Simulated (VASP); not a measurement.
# SnAu3 (P6_3/mmc) in VASP: relaxation of shape and atoms at fixed volume with r2SCAN

Aim: the relaxation of shape and atoms at fixed volume of SnAu3 with r2SCAN.

All numbers are computed with VASP 6.6.1; they aren't measurements. Logs are shortened: lines on timing, memory, paths and dates and some standing lists are left out, and cuts for length are marked.

### Step 1. The cell of the first run

It takes space group P6_3/mmc (No. 194, hexagonal). Conventional cell: a = 5.822 Å, b = 5.822 Å, c = 5.039 Å, α = 90.00°, β = 90.00°, γ = 120.00°. Sn (site symmetry -6m2) has 12 Au at 2.91 to 3.04 Å within 3.8 Å. Within 3.8 Å of Au (site symmetry mm2) lie 8 Au at 2.89 to 3.02 Å and 4 Sn at 2.91 to 3.04 Å.

### Step 2. Relaxation of shape and atoms at fixed volume, r2SCAN (18.49 Å³/atom)

The input, POSCAR:

```
SnAu3
1.0
    5.8223722648      0.0000000000      0.0000000000
   -2.9111861324      5.0423222916      0.0000000000
    0.0000000000      0.0000000000      5.0394796326
Sn Au
2 6
Direct
    0.3333333333      0.6666666667      0.7500000000
    0.6666666667      0.3333333333      0.2500000000
    0.1654442872      0.3308885743      0.2500000000
    0.6691114257      0.8345557128      0.2500000000
    0.1654442872      0.8345557128      0.2500000000
    0.8345557128      0.6691114257      0.7500000000
    0.3308885743      0.1654442872      0.7500000000
    0.8345557128      0.1654442872      0.7500000000
```

The input, INCAR.step1:

```
ALGO = Normal
EDIFF = 1E-5
EDIFFG = -0.005
ENCUT = 550
GGA = PE
GGA_COMPAT = False
IBRION = 2
ISIF = 3
ISMEAR = 0
KPAR = 4
LASPH = True
LCHARG = False
LREAL = False
LWAVE = True
NELM = 120
NELMIN = 4
NSW = 100
PREC = Accurate
SIGMA = 0.1
```

The input, INCAR.step2:

```
ALGO = Normal
EDIFF = 1E-7
EDIFFG = -0.01
ENCUT = 550
GGA_COMPAT = False
IBRION = 2
ISIF = 4
ISMEAR = 0
ISTART = 1
KPAR = 4
LASPH = True
LCHARG = False
LMIXTAU = True
LREAL = False
LWAVE = False
METAGGA = R2SCAN
NELM = 120
NELMIN = 4
NSW = 50
PREC = Accurate
SIGMA = 0.1
```

The input, KPOINTS:

```
k-points
0
Gamma
  6 6 8
```

Potentials or basis: VASP PAW PBE potentials, release 64 (Sn_d, Au).

Launch:

```console
cat potpaw_PBE.64/Sn_d/POTCAR potpaw_PBE.64/Au/POTCAR > POTCAR
cp INCAR.step1 INCAR
mpirun -np 4 vasp_std > vasp.out
cp INCAR.step2 INCAR
mpirun -np 4 vasp_std > vasp.out
```

OUTCAR:

```text
EDIFF = 1E-7
   EDIFFG = -0.01
   ENCUT = 550
   IBRION = 2
   ISIF = 4
   ISMEAR = 0
   ISTART = 1
   LASPH = True
   LREAL = False
   METAGGA = R2SCAN
   NELM = 120
   NELMIN = 4
   NSW = 50
   PREC = Accurate

 ion  position               nearest neighbor table
   1  0.333  0.667  0.750-   7 2.91   8 2.91   8 2.91   7 2.91   6 2.91   6 2.91   5 3.04   5 3.04
                             3 3.04   3 3.04   4 3.04   4 3.04
   2  0.667  0.333  0.250-   4 2.91   5 2.91   4 2.91   5 2.91   3 2.91   3 2.91   8 3.04   8 3.04
                             6 3.04   6 3.04   7 3.04   7 3.04
   3  0.165  0.331  0.250-   4 2.89   5 2.89   2 2.91   2 2.91   5 2.93   4 2.93   7 3.02   7 3.02
                             8 3.02   8 3.02   1 3.04   1 3.04
   4  0.669  0.835  0.250-   3 2.89   5 2.89   2 2.91   2 2.91   3 2.93   5 2.93   6 3.02   6 3.02
                             8 3.02   8 3.02   1 3.04   1 3.04
   5  0.165  0.835  0.250-   3 2.89   4 2.89   2 2.91   2 2.91   3 2.93   4 2.93   7 3.02   7 3.02
                             6 3.02   6 3.02   1 3.04   1 3.04
   6  0.835  0.669  0.750-   7 2.89   8 2.89   1 2.91   1 2.91   8 2.93   7 2.93   4 3.02   4 3.02
                             5 3.02   5 3.02   2 3.04   2 3.04
   7  0.331  0.165  0.750-   6 2.89   8 2.89   1 2.91   1 2.91   6 2.93   8 2.93   3 3.02   3 3.02
                             5 3.02   5 3.02   2 3.04   2 3.04
   8  0.835  0.165  0.750-   6 2.89   7 2.89   1 2.91   1 2.91   6 2.93   7 2.93   4 3.02   4 3.02
                             3 3.02   3 3.02   2 3.04   2 3.04

  LATTYP: Found a hexagonal cell.
 ALAT       =     5.8223722648
 C/A-ratio  =     0.8655371734

  Lattice vectors:

 A1 = (   5.8223722648,   0.0000000000,   0.0000000000)
 A2 = (  -2.9111861324,   5.0423222916,   0.0000000000)
 A3 = (   0.0000000000,   0.0000000000,   5.0394796326)

Analysis of symmetry for initial positions (statically):
=====================================================================
 Subroutine PRICEL returns:
 Original cell was already a primitive cell.

 Routine SETGRP: Setting up the symmetry group for a
 hexagonal supercell.

 Subroutine GETGRP returns: Found 24 space group operations
 (whereof 12 operations were pure point group operations)
 out of a pool of 24 trial point group operations.

The static configuration has the point symmetry D_3d.
 The point group associated with its full space group is D_6h.

Analysis of symmetry for dynamics (positions and initial velocities):
=====================================================================
 Subroutine PRICEL returns:
 Original cell was already a primitive cell.

 Routine SETGRP: Setting up the symmetry group for a
 hexagonal supercell.

 Subroutine GETGRP returns: Found 24 space group operations
 (whereof 12 operations were pure point group operations)
 out of a pool of 24 trial point group operations.

The dynamic configuration has the point symmetry D_3d.
 The point group associated with its full space group is D_6h.

 Subroutine INISYM returns: Found 24 space group operations
 (whereof 12 operations are pure point group operations),
 and found     1 'primitive' translations

----------------------------------------------------------------------------------------

                                     Primitive cell

  volume of cell :     147.9504

  direct lattice vectors                    reciprocal lattice vectors
     5.822372265  0.000000000  0.000000000     0.171751299  0.099160659  0.000000000
    -2.911186132  5.042322292  0.000000000     0.000000000  0.198321317  0.000000000
     0.000000000  0.000000000  5.039479633     0.000000000  0.000000000  0.198433186

  length of vectors
     5.822372265  5.822372265  5.039479633     0.198321317  0.198321317  0.198433186

  position of ions in fractional coordinates (direct lattice)
     0.333333333  0.666666667  0.750000000
     0.666666667  0.333333333  0.250000000
     0.165444287  0.330888574  0.250000000
     0.669111426  0.834555713  0.250000000
     0.165444287  0.834555713  0.250000000
     0.834555713  0.669111426  0.750000000
     0.330888574  0.165444287  0.750000000
     0.834555713  0.165444287  0.750000000

  ion indices of the primitive-cell ions
   primitive index   ion index
                 1           1
                 2           2
                 3           3
                 4           4
                 5           5
                 6           6
                 7           7
                 8           8

----------------------------------------------------------------------------------------

 KPOINTS: k-points

Automatic generation of k-mesh.
 Grid dimensions read from file:
 generate k-points for:    6    6    8

 Generating k-lattice:

  Cartesian coordinates                     Fractional coordinates (reciprocal lattice)
     0.028625217  0.016526776  0.000000000     0.166666667 -0.000000000  0.000000000
     0.000000000  0.033053553  0.000000000     0.000000000  0.166666667  0.000000000
     0.000000000  0.000000000  0.024804148     0.000000000  0.000000000  0.125000000

  Length of vectors
     0.033053553  0.033053553  0.024804148

  Shift w.r.t. Gamma in fractional coordinates (k-lattice)
     0.000000000  0.000000000  0.000000000

 Subroutine IBZKPT returns following result:
 ===========================================

 Found     35 irreducible k-points:

 Following reciprocal coordinates:
            Coordinates               Weight
  0.000000  0.000000  0.000000      1.000000
  0.166667 -0.000000  0.000000      6.000000
  0.333333  0.000000  0.000000      6.000000
  0.500000  0.000000  0.000000      3.000000
  0.166667  0.166667  0.000000      6.000000
  0.333333  0.166667  0.000000     12.000000
[... 16 lines left out ...]
  0.166667 -0.000000  0.375000     12.000000
  0.333333  0.000000  0.375000     12.000000
 [... further k-points ...]
   k-points           NKPTS =     35   k-points in BZ     NKDIM =     35   number of bands    NBANDS=     56
   number of dos      NEDOS =    301   number of ions     NIONS =      8
   total plane-waves  NPLWV =  92160
   dimension x,y,z NGX =    48 NGY =   48 NGZ =   40
   dimension x,y,z NGXF=    96 NGYF=   96 NGZF=   80
   ions per type =               2   6
   NGX,Y,Z   is equivalent  to a cutoff of  13.71, 13.71, 13.20 a.u.
   NGXF,Y,Z  is equivalent  to a cutoff of  27.41, 27.41, 26.39 a.u.
 SYSTEM =  unknown system
   PREC   = accura    normal or accurate (medium, high low for compatibility)
   ISTART =      1    job   : 0-new  1-cont  2-samecut
   ICHARG =      0    charge: 1-file 2-atom 10-const
   ISPIN  =      1    spin polarized calculation?
   LNONCOLLINEAR =      F non collinear calculations
   LSORBIT =      F    spin-orbit coupling
   LASPH  =      T    aspherical Exc in radial PAW
   ENCUT  =  550.0 eV  40.42 Ry    6.36 a.u.  11.13 11.13  9.64*2*pi/ulx,y,z
   NELM   =    120;   NELMIN=  4; NELMDL=  0     # of ELM steps
   EDIFF  = 0.1E-06   stopping-criterion for ELM
   LREAL  =      F    real-space projection
   EDIFFG = -.1E-01   stopping-criterion for IOM
   NSW    =     50    number of steps for IOM
   IBRION =      2    ionic relax: 0-MD 1-quasi-New 2-CG
   NFREE  =      1    steps in history (QN), initial steepest desc. (CG)
   ISIF   =      4    stress and relaxation
   ISYM   =      2    0-nonsym 1-usesym 2-fastsym
   POTIM  = 0.5000    time-step for ionic-motion
   TEBEG  =    0.0;   TEEND  =   0.0 temperature during run
   PSTRESS=    0.0 pullay stress
   NELECT =      94.0000    total number of electrons
   NUPDOWN=      -1.0000    fix difference up-down
   EMIN   =  10.00;   EMAX   =-10.00  energy-range for DOS
   EFERMI =   0.00;   METHOD = LEGACY
   ISMEAR =     0;   SIGMA  =   0.10  broadening in eV -4-tet -1-fermi 0-gaus
   EFERMI_NEDOS =   21; number of points for ismear=-14 and -15
   IALGO  =     38    algorithm
   IMIX   =      4    mixing-type and parameters
     AMIX     =   0.40;   BMIX     =  1.00
     AMIX_MAG =   1.60;   BMIX_MAG =  1.00
  volume/ion in A,a.u.               =      18.49       124.80
  Fermi-wavevector in a.u.,A,eV,Ry     =   1.407382  2.659567 26.949392  1.980724
  Thomas-Fermi vector in A             =   2.529647
   LORBIT       =      0    0 simple, 1 ext, 2 COOP (PROOUT), +10 PAW based schemes
   METAGGA = R2SCAN    functional components
   LHFCALC =     F    Hartree Fock is set to
   AEXX    =    0.0000 exact exchange contribution
   IVDW    =     0    specifies the selected vdW correction
   LEPSILON=     F    determine dielectric tensor
   LRPA    =     F    only Hartree local field effects (RPA)
 conjugate gradient relaxation of ions
 non-spin polarized calculation
 Gauss-broadening in eV      SIGMA  =   0.10
  energy-cutoff  :      550.00
  volume of cell :      147.95
 maximum number of plane-waves:      4368
 NGX is ok and might be reduce to    48
   NGX = 23   NGY = 23   NGZ = 19

--------------------------------------- Ionic step        1  -------------------------------------------

 number of electron      94.0000007 magnetization

 Free energy of the ion-electron system (eV)
  ---------------------------------------------------
  ext. energy  EPLUGINS =         0.00000000
  ---------------------------------------------------
  free energy    TOTEN  =      -352.97873886 eV

  energy without entropy =     -352.96944317  energy(sigma->0) =     -352.97409101

------------------------ aborting loop because EDIFF is reached ----------------------------------------

  FORCE on cell =-STRESS in cart. coord.  units (eV):
  Direction    XX          YY          ZZ          XY          YZ          ZX
  --------------------------------------------------------------------------------------
  -------------------------------------------------------------------------------------
  Total        3.9327051      3.9327051      3.4128714      0.0000000      0.0000000      0.0000000
  in kB       42.5878480     42.5878480     36.9584920      0.0000000      0.0000000      0.0000000
  external PRESSURE =      40.7113960 kB  Pullay stress =       0.0000000 kB
[... 153 lines left out ...]
  energy  without entropy=     -352.9704545233  energy(sigma->0) =     -352.97529786

--------------------------------------- Ionic step        5  -------------------------------------------

 number of electron      94.0000004 magnetization

 Free energy of the ion-electron system (eV)
  ---------------------------------------------------
  ext. energy  EPLUGINS =         0.00000000
  ---------------------------------------------------
  free energy    TOTEN  =      -352.98019955 eV

  energy without entropy =     -352.97038151  energy(sigma->0) =     -352.97529053

 E-fermi :   9.7435     XC(G=0): -13.2168

 val. band max:        9.7320158150   @ k =   0.3333   0.1667   0.1250
 cond. band min:       9.7819530144   @ k =   0.1667  -0.0000   0.1250
 fundamental gap:      0.0499371994
 Fermi energy:         9.7435279293

 k-point     1 :       0.0000    0.0000    0.0000
  band No.  band energies     occupation
      1     -12.7103      2.00000
      2     -12.6988      2.00000
      3     -12.6819      2.00000
      4     -12.6819      2.00000
      5     -12.6619      2.00000
      6     -12.6619      2.00000
[... 1405 lines left out ...]
     55      15.4500      0.00000
     56      16.7754      0.00000

 [... further k-points ...]
[... 5 lines left out ...]
  --------------------------------------------------------------------------------------
  -------------------------------------------------------------------------------------
  Total        3.6774018      3.6774018      3.6559573      0.0000000     -0.0000000     -0.0000000
  in kB       39.8231314     39.8231314     39.5909047      0.0000000     -0.0000000     -0.0000000
  external PRESSURE =      39.7457225 kB  Pullay stress =       0.0000000 kB
[... 23 lines left out ...]
  FREE ENERGIE OF THE ION-ELECTRON SYSTEM (eV)
  ---------------------------------------------------
  free  energy   TOTEN  =      -352.9801995498 eV

  energy  without entropy=     -352.9703815094  energy(sigma->0) =     -352.97529053

 reached required accuracy - stopping structural energy minimisation
```

It took 13 min on 4 MPI ranks of Intel Xeon 6975P-C (Granite Rapids), shared host; peak memory 0.49 GiB.

What came out:

| Item | Value |
| --- | --- |
| Free energy | -352.9802 eV |
| Energy gained by relaxing | 0.2 meV/atom |
| Ionic steps | 5 |
| Pressure after relaxing | 4.0 GPa |
| Largest force after relaxing | 0.005 eV/Å |
| Band gap on the k mesh | zero (bands 47 and 48 overlap by 3.08 eV) |

Forces on the atoms (eV/Å):
```
Sn   0.000  0.000  0.000
Sn   0.000  0.000  0.000
Au   0.000 -0.005  0.000
Au   0.004  0.003  0.000
Au  -0.004  0.003  0.000
Au   0.000  0.005  0.000
Au  -0.004 -0.003  0.000
Au   0.004 -0.003  0.000
```

The path:
```tsv
step	energy change (eV)	largest force (eV/Å)	pressure (GPa)	volume (Å³)
1	0.0000	0.0287	4.07	147.95
2	-0.0010	0.0086	4.03	147.95
3	-0.0014	0.0162	3.97	147.95
4	-0.0014	0.0143	3.98	147.95
5	-0.0015	0.0052	3.97	147.95
```

Final structure:
```cif
data_structure
_symmetry_space_group_name_H-M 'P 1'
_symmetry_Int_Tables_number 1
_cell_length_a 5.8366
_cell_length_b 5.8366
_cell_length_c 5.0150
_cell_angle_alpha 90.000
_cell_angle_beta 90.000
_cell_angle_gamma 120.000
_cell_volume 147.95
loop_
_atom_site_label
_atom_site_type_symbol
_atom_site_fract_x
_atom_site_fract_y
_atom_site_fract_z
_atom_site_occupancy
Sn1 Sn 0.33333 0.66667 0.75000 1
Sn2 Sn 0.66667 0.33333 0.25000 1
Au1 Au 0.16566 0.33133 0.25000 1
Au2 Au 0.66867 0.83434 0.25000 1
Au3 Au 0.16566 0.83434 0.25000 1
Au4 Au 0.83434 0.66867 0.75000 1
Au5 Au 0.33133 0.16566 0.75000 1
Au6 Au 0.83434 0.16566 0.75000 1
```

Caveat: the PAW data sets were made with another functional, which shifts forces and pressure a little; spin-orbit coupling is left out, which moves the levels of the heavy elements.

The gap in the log of VASP goes by the Fermi energy; the results here count the filled bands.